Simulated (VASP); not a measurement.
# TlNi2S2 (I4/mmm) in VASP: notebook

The runs below take TlNi2S2 through single point, with r2SCAN, r2SCAN+D4.

Everything below comes from runs of VASP 6.6.1. Logs are shortened: lines on timing, memory, paths and dates and some standing lists are left out, and cuts for length are marked.

## 1. The cell of the first run

It takes space group I4/mmm (No. 139, tetragonal). The conventional cell has a = 3.804 Å, b = 3.804 Å, c = 12.812 Å, α = 90.00°, β = 90.00°, γ = 90.00°. Ni (site symmetry -4m2) has 4 S at 2.37 Å and 4 Ni at 2.69 Å within 3.1 Å. Within 3.1 Å of S (site symmetry 4mm) lie 4 Ni at 2.37 Å. Tl (site symmetry 4/mmm) has 8 S at 3.23 Å and 8 Ni at 3.73 Å and 4 Tl at 3.80 Å within 4.3 Å.

## 2. Single point, r2SCAN

Input file POSCAR:

```
TlNi2S2
1.0
    0.0000000000      3.8044470000      0.0000000000
    3.8044470000      0.0000000000      0.0000000000
    1.9022230000      1.9022230000     -6.4059580000
Ni S Tl
2 2 1
Direct
    0.7500000000      0.2500000000      0.5000000000
    0.2500000000      0.7500000000      0.5000000000
    0.3600000000      0.3600000000      0.2800000000
    0.6400000000      0.6400000000      0.7200000000
    0.0000000000      0.0000000000      0.0000000000
```

Input file INCAR.step1:

```
  PREC = Accurate
  ENCUT = 520
  ISMEAR = -5
  SIGMA = 0.1
  LREAL = False
  LASPH = True
  NELM = 80
  NBANDS = 30
  GGA = PE
  ALGO = Normal
  EDIFF = 1E-4
  LWAVE = True
  LCHARG = False
```

Input file INCAR.step2:

```
  PREC = Accurate
  ENCUT = 520
  EDIFF = 1E-6
  ISMEAR = -5
  SIGMA = 0.1
  LREAL = False
  LASPH = True
  NELM = 80
  ALGO = Normal
  ISIF = 2
  LWAVE = False
  LCHARG = True
  METAGGA = R2SCAN
  LMIXTAU = True
  LELF = True
  LVHAR = True
  NBANDS = 30
  ISTART = 1
```

Input file KPOINTS:

```
Automatic mesh
0
Gamma
  5 5 5
```

Potentials or basis: VASP PAW PBE potentials, release 64 (Ni, S, Tl_d).

Started as:

```sh
cat potpaw_PBE.64/Ni/POTCAR potpaw_PBE.64/S/POTCAR potpaw_PBE.64/Tl_d/POTCAR > POTCAR
cp INCAR.step1 INCAR
mpirun -np 1 vasp_std > vasp.out
cp INCAR.step2 INCAR
mpirun -np 1 vasp_std > vasp.out
```

OUTCAR:

```text
PREC = Accurate
   ENCUT = 520
   EDIFF = 1E-6
   ISMEAR = -5
   LREAL = False
   LASPH = True
   NELM = 80
   ISIF = 2
   METAGGA = R2SCAN
   ISTART = 1

 ion  position               nearest neighbor table
   1  0.750  0.250  0.500-   3 2.37   4 2.37   3 2.37   4 2.37   2 2.69   2 2.69   2 2.69   2 2.69

   2  0.250  0.750  0.500-   3 2.37   4 2.37   3 2.37   4 2.37   1 2.69   1 2.69   1 2.69   1 2.69

   3  0.360  0.360  0.280-   1 2.37   2 2.37   2 2.37   1 2.37   5 3.23   5 3.23   5 3.23   5 3.23

   4  0.640  0.640  0.720-   1 2.37   2 2.37   2 2.37   1 2.37   5 3.23   5 3.23   5 3.23   5 3.23

   5  0.000  0.000  0.000-   3 3.23   4 3.23   4 3.23   4 3.23   3 3.23   3 3.23   4 3.23   3 3.23

  LATTYP: Found a body centered tetragonal cell.
 ALAT       =     3.8044470000
 C/A-ratio  =     3.3676158454

  Lattice vectors:

 A1 = (  -1.9022230000,   1.9022240000,   6.4059580000)
 A2 = (   1.9022240000,  -1.9022230000,   6.4059580000)
 A3 = (   1.9022230000,   1.9022230000,  -6.4059580000)

Analysis of symmetry for initial positions (statically):
=====================================================================
 Subroutine PRICEL returns:
 Original cell was already a primitive cell.

 Routine SETGRP: Setting up the symmetry group for a
 body centered tetragonal supercell.

 Subroutine GETGRP returns: Found 16 space group operations
 (whereof 16 operations were pure point group operations)
 out of a pool of 16 trial point group operations.

The static configuration has the point symmetry D_4h.

Analysis of symmetry for dynamics (positions and initial velocities):
=====================================================================
 Subroutine PRICEL returns:
 Original cell was already a primitive cell.

 Routine SETGRP: Setting up the symmetry group for a
 body centered tetragonal supercell.

 Subroutine GETGRP returns: Found 16 space group operations
 (whereof 16 operations were pure point group operations)
 out of a pool of 16 trial point group operations.

The dynamic configuration has the point symmetry D_4h.

 Subroutine INISYM returns: Found 16 space group operations
 (whereof 16 operations are pure point group operations),
 and found     1 'primitive' translations

----------------------------------------------------------------------------------------

                                     Primitive cell

[... 90 lines left out ...]
   NELM   =     80;   NELMIN=  2; NELMDL=  0     # of ELM steps
   EDIFF  = 0.1E-05   stopping-criterion for ELM
   LREAL  =      F    real-space projection
   EDIFFG = 0.1E-04   stopping-criterion for IOM
   NSW    =      0    number of steps for IOM
   IBRION =     -1    ionic relax: 0-MD 1-quasi-New 2-CG
   NFREE  =      0    steps in history (QN), initial steepest desc. (CG)
   ISIF   =      2    stress and relaxation
   ISYM   =      2    0-nonsym 1-usesym 2-fastsym
   POTIM  = 0.5000    time-step for ionic-motion
   TEBEG  =    0.0;   TEEND  =   0.0 temperature during run
   PSTRESS=    0.0 pullay stress
   NELECT =      45.0000    total number of electrons
   NUPDOWN=      -1.0000    fix difference up-down
   EMIN   =  10.00;   EMAX   =-10.00  energy-range for DOS
   EFERMI =   0.00;   METHOD = LEGACY
   ISMEAR =    -5;   SIGMA  =   0.10  broadening in eV -4-tet -1-fermi 0-gaus
   EFERMI_NEDOS =   21; number of points for ismear=-14 and -15
   IALGO  =     38    algorithm
   IMIX   =      4    mixing-type and parameters
     AMIX     =   0.40;   BMIX     =  1.00
     AMIX_MAG =   1.60;   BMIX_MAG =  1.00
  volume/ion in A,a.u.               =      18.54       125.14
  Fermi-wavevector in a.u.,A,eV,Ry     =   1.286540  2.431208 22.520160  1.655185
  Thomas-Fermi vector in A             =   2.418608
   LORBIT       =      0    0 simple, 1 ext, 2 COOP (PROOUT), +10 PAW based schemes
   METAGGA = R2SCAN    functional components
   LHFCALC =     F    Hartree Fock is set to
   AEXX    =    0.0000 exact exchange contribution
   IVDW    =     0    specifies the selected vdW correction
   LEPSILON=     F    determine dielectric tensor
   LRPA    =     F    only Hartree local field effects (RPA)
 non-spin polarized calculation
 Fermi weights with tetrahedron method with Bloechl corrections
  energy-cutoff  :      520.00
  volume of cell :       92.72
 maximum number of plane-waves:      2510
   NGX = 15   NGY = 15   NGZ = 25

 number of electron      45.0000003 magnetization

 Free energy of the ion-electron system (eV)
  ---------------------------------------------------
  ext. energy  EPLUGINS =         0.00000000
  ---------------------------------------------------
  free energy    TOTEN  =       -94.55725965 eV

  energy without entropy =      -94.55725965  energy(sigma->0) =      -94.55725965

 E-fermi :   6.2938     XC(G=0): -11.1869

 val. band max:        6.3972544490   @ k =   0.4000   0.0000   0.2000
 cond. band min:       6.2903272584   @ k =  -0.2000  -0.2000   0.2000
 fundamental gap:     -0.1069271906
 Fermi energy:         6.2938497189

 k-point     1 :       0.0000    0.0000    0.0000
  band No.  band energies     occupation
      1      -8.5808      2.00000
      2      -7.5649      2.00000
      3      -5.5081      2.00000
      4      -5.4116      2.00000
      5      -5.3009      2.00000
      6      -5.3009      2.00000
[... 583 lines left out ...]
     29      12.1231      0.00000
     30      12.7236      0.00000

------------------------ aborting loop because EDIFF is reached ----------------------------------------

  FORCE on cell =-STRESS in cart. coord.  units (eV):
  Direction    XX          YY          ZZ          XY          YZ          ZX
  --------------------------------------------------------------------------------------
  -------------------------------------------------------------------------------------
  Total       -4.1157112     -4.1157112     -4.4547031     -0.0000000     -0.0000003     -0.0000003
  in kB      -71.1194379    -71.1194379    -76.9772137     -0.0000000     -0.0000060     -0.0000060
  external PRESSURE =     -73.0720299 kB  Pullay stress =       0.0000000 kB

 VOLUME and BASIS-vectors are now :
 -----------------------------------------------------------------------------
  energy-cutoff  :      520.00
  volume of cell :       92.72
      direct lattice vectors                 reciprocal lattice vectors
     0.000000000  3.804447000  0.000000000     0.000000000  0.262850291  0.078052318
     3.804447000  0.000000000  0.000000000     0.262850291  0.000000000  0.078052318
     1.902223000  1.902223000 -6.405958000     0.000000000  0.000000000 -0.156104676

 POSITION                                       TOTAL-FORCE (eV/Angst)
 -----------------------------------------------------------------------------------
      1.90222      3.80445     -3.20298         0.000000     -0.000000     -0.000000
      3.80445      1.90222     -3.20298        -0.000000      0.000000     -0.000000
      1.90222      1.90222     -1.79367        -0.000000     -0.000000     -2.113592
      3.80445      3.80445     -4.61229         0.000000      0.000000      2.113592
      0.00000      0.00000      0.00000        -0.000000      0.000000     -0.000000
 -----------------------------------------------------------------------------------
    total drift:                                0.000000      0.000000     -0.000000

  FREE ENERGIE OF THE ION-ELECTRON SYSTEM (eV)
  ---------------------------------------------------
  free  energy   TOTEN  =       -94.5572596547 eV

  energy  without entropy=      -94.5572596547  energy(sigma->0) =      -94.55725965
```

OSZICAR.step1:

```text
N       E                     dE             d eps       ncg     rms          rms(c)
DAV:   1     0.333821895743E+03    0.33382E+03   -0.20344E+04  1080   0.157E+03
DAV:   2     0.423345785836E+01   -0.32959E+03   -0.31553E+03  1116   0.359E+02
DAV:   3    -0.236650216765E+02   -0.27898E+02   -0.27056E+02  1266   0.113E+02
DAV:   4    -0.247127664183E+02   -0.10477E+01   -0.10439E+01  1244   0.210E+01
DAV:   5    -0.247497735248E+02   -0.37007E-01   -0.37527E-01  1318   0.426E+00    0.165E+01
DAV:   6    -0.284202034665E+02   -0.36704E+01   -0.40311E+01  1346   0.843E+01    0.240E+01
DAV:   7    -0.226616051216E+02    0.57586E+01   -0.15740E+01  1280   0.697E+01    0.611E+00
DAV:   8    -0.227556653628E+02   -0.94060E-01   -0.25415E+00  1556   0.140E+01    0.316E+00
DAV:   9    -0.226888286665E+02    0.66837E-01   -0.29788E-01  1364   0.690E+00    0.640E-01
DAV:  10    -0.226895292221E+02   -0.70056E-03   -0.20376E-02  1224   0.855E-01    0.484E-01
DAV:  11    -0.226894092605E+02    0.11996E-03   -0.14830E-03  1550   0.365E-01    0.178E-01
DAV:  12    -0.226894326306E+02   -0.23370E-04   -0.24888E-04  1038   0.126E-01
   1 F= -.22689433E+02 E0= -.22689433E+02  d E =0.000000E+00
```

It took 2.6 min on 1 thread of AMD EPYC 7R13 (Zen 3), shared host; peak memory 0.21 GiB.

Results:

```
Free energy            : -94.5573 eV
Pressure               : -7.3 GPa
Largest force          : 2.114 eV/Å
Band gap on the k mesh : zero (an odd number of electrons rules out a gap without spin polarisation)
```

Forces on the atoms (eV/Å):
```
Ni   0.000  0.000  0.000
Ni   0.000  0.000  0.000
S    0.000  0.000 -2.114
S    0.000  0.000  2.114
Tl   0.000  0.000  0.000
```

Stress tensor (GPa, compression positive):
```
-7.11  0.00  0.00
 0.00 -7.11  0.00
 0.00  0.00 -7.70
```

Caveat: the cell stands under tension; the PAW data sets were made with another functional, which shifts forces and pressure a little; spin-orbit coupling is left out, which moves the levels of the heavy elements; the run has no spin polarisation; tetrahedron occupations give inexact forces and stress in metals.

## 3. Single point, r2SCAN+D4

POSCAR is that of step 2.

Input file INCAR.step1:

```
SYSTEM = TlNi2S2
PREC = Accurate
ENCUT = 520
ISMEAR = -5
SIGMA = 0.1
LREAL = .FALSE.
LASPH = .TRUE.
NELM = 100
NBANDS = 30
GGA = PE
ALGO = Normal
EDIFF = 1E-4
LWAVE = .TRUE.
LCHARG = .FALSE.
```

Input file INCAR.step2:

```
SYSTEM = TlNi2S2
PREC = Accurate
ENCUT = 520
EDIFF = 1E-7
ISMEAR = -5
SIGMA = 0.1
LREAL = .FALSE.
LASPH = .TRUE.
NELM = 100
ALGO = Normal
ISIF = 2
LWAVE = .FALSE.
LCHARG = .TRUE.
METAGGA = R2SCAN
LMIXTAU = .TRUE.
IVDW = 13
VDW_S6 = 1.0
VDW_S8 = 0.6018749
VDW_A1 = 0.51559235
VDW_A2 = 5.77342911
LELF = .TRUE.
LVHAR = .TRUE.
NBANDS = 30
ISTART = 1
```

Input file KPOINTS:

```
Automatic mesh
0
G
  5 5 5
  0 0 0
```

Potentials or basis: VASP PAW PBE potentials, release 64 (Ni, S, Tl_d).

Started as:

```sh
cat potpaw_PBE.64/Ni/POTCAR potpaw_PBE.64/S/POTCAR potpaw_PBE.64/Tl_d/POTCAR > POTCAR
cp INCAR.step1 INCAR
mpirun -np 1 vasp_std > vasp.out
cp INCAR.step2 INCAR
mpirun -np 1 vasp_std > vasp.out
```

It took 2.7 min on 1 thread of AMD EPYC 7R13 (Zen 3), shared host; peak memory 0.21 GiB.

Results (log left out):

| Item | Value |
| --- | --- |
| Free energy | -95.2254 eV |
| Pressure | -8.3 GPa |
| Largest force | 2.113 eV/Å |
| Band gap on the k mesh | zero (an odd number of electrons rules out a gap without spin polarisation) |
| Dispersion energy per atom | -0.134 eV |

Forces on the atoms (eV/Å):
```
Ni   0.000  0.000  0.000
Ni   0.000  0.000  0.000
S    0.000  0.000 -2.113
S    0.000  0.000  2.113
Tl   0.000  0.000  0.000
```

Stress tensor (GPa, compression positive):
```
-8.08  0.00  0.00
 0.00 -8.08  0.00
 0.00  0.00 -8.68
```

Levels at points of the mesh, in eV from the Fermi level:
```
           k point  band 19  band 20  band 21  band 22  band 23  band 24  band 25  band 26
(0.00, 0.00, 0.00)    -0.70    -0.70    -0.30     0.20     0.31     0.31     2.34     4.93
```

Caveat: the cell stands under tension; the PAW data sets were made with another functional, which shifts forces and pressure a little; spin-orbit coupling is left out, which moves the levels of the heavy elements; the run has no spin polarisation; tetrahedron occupations give inexact forces and stress in metals.
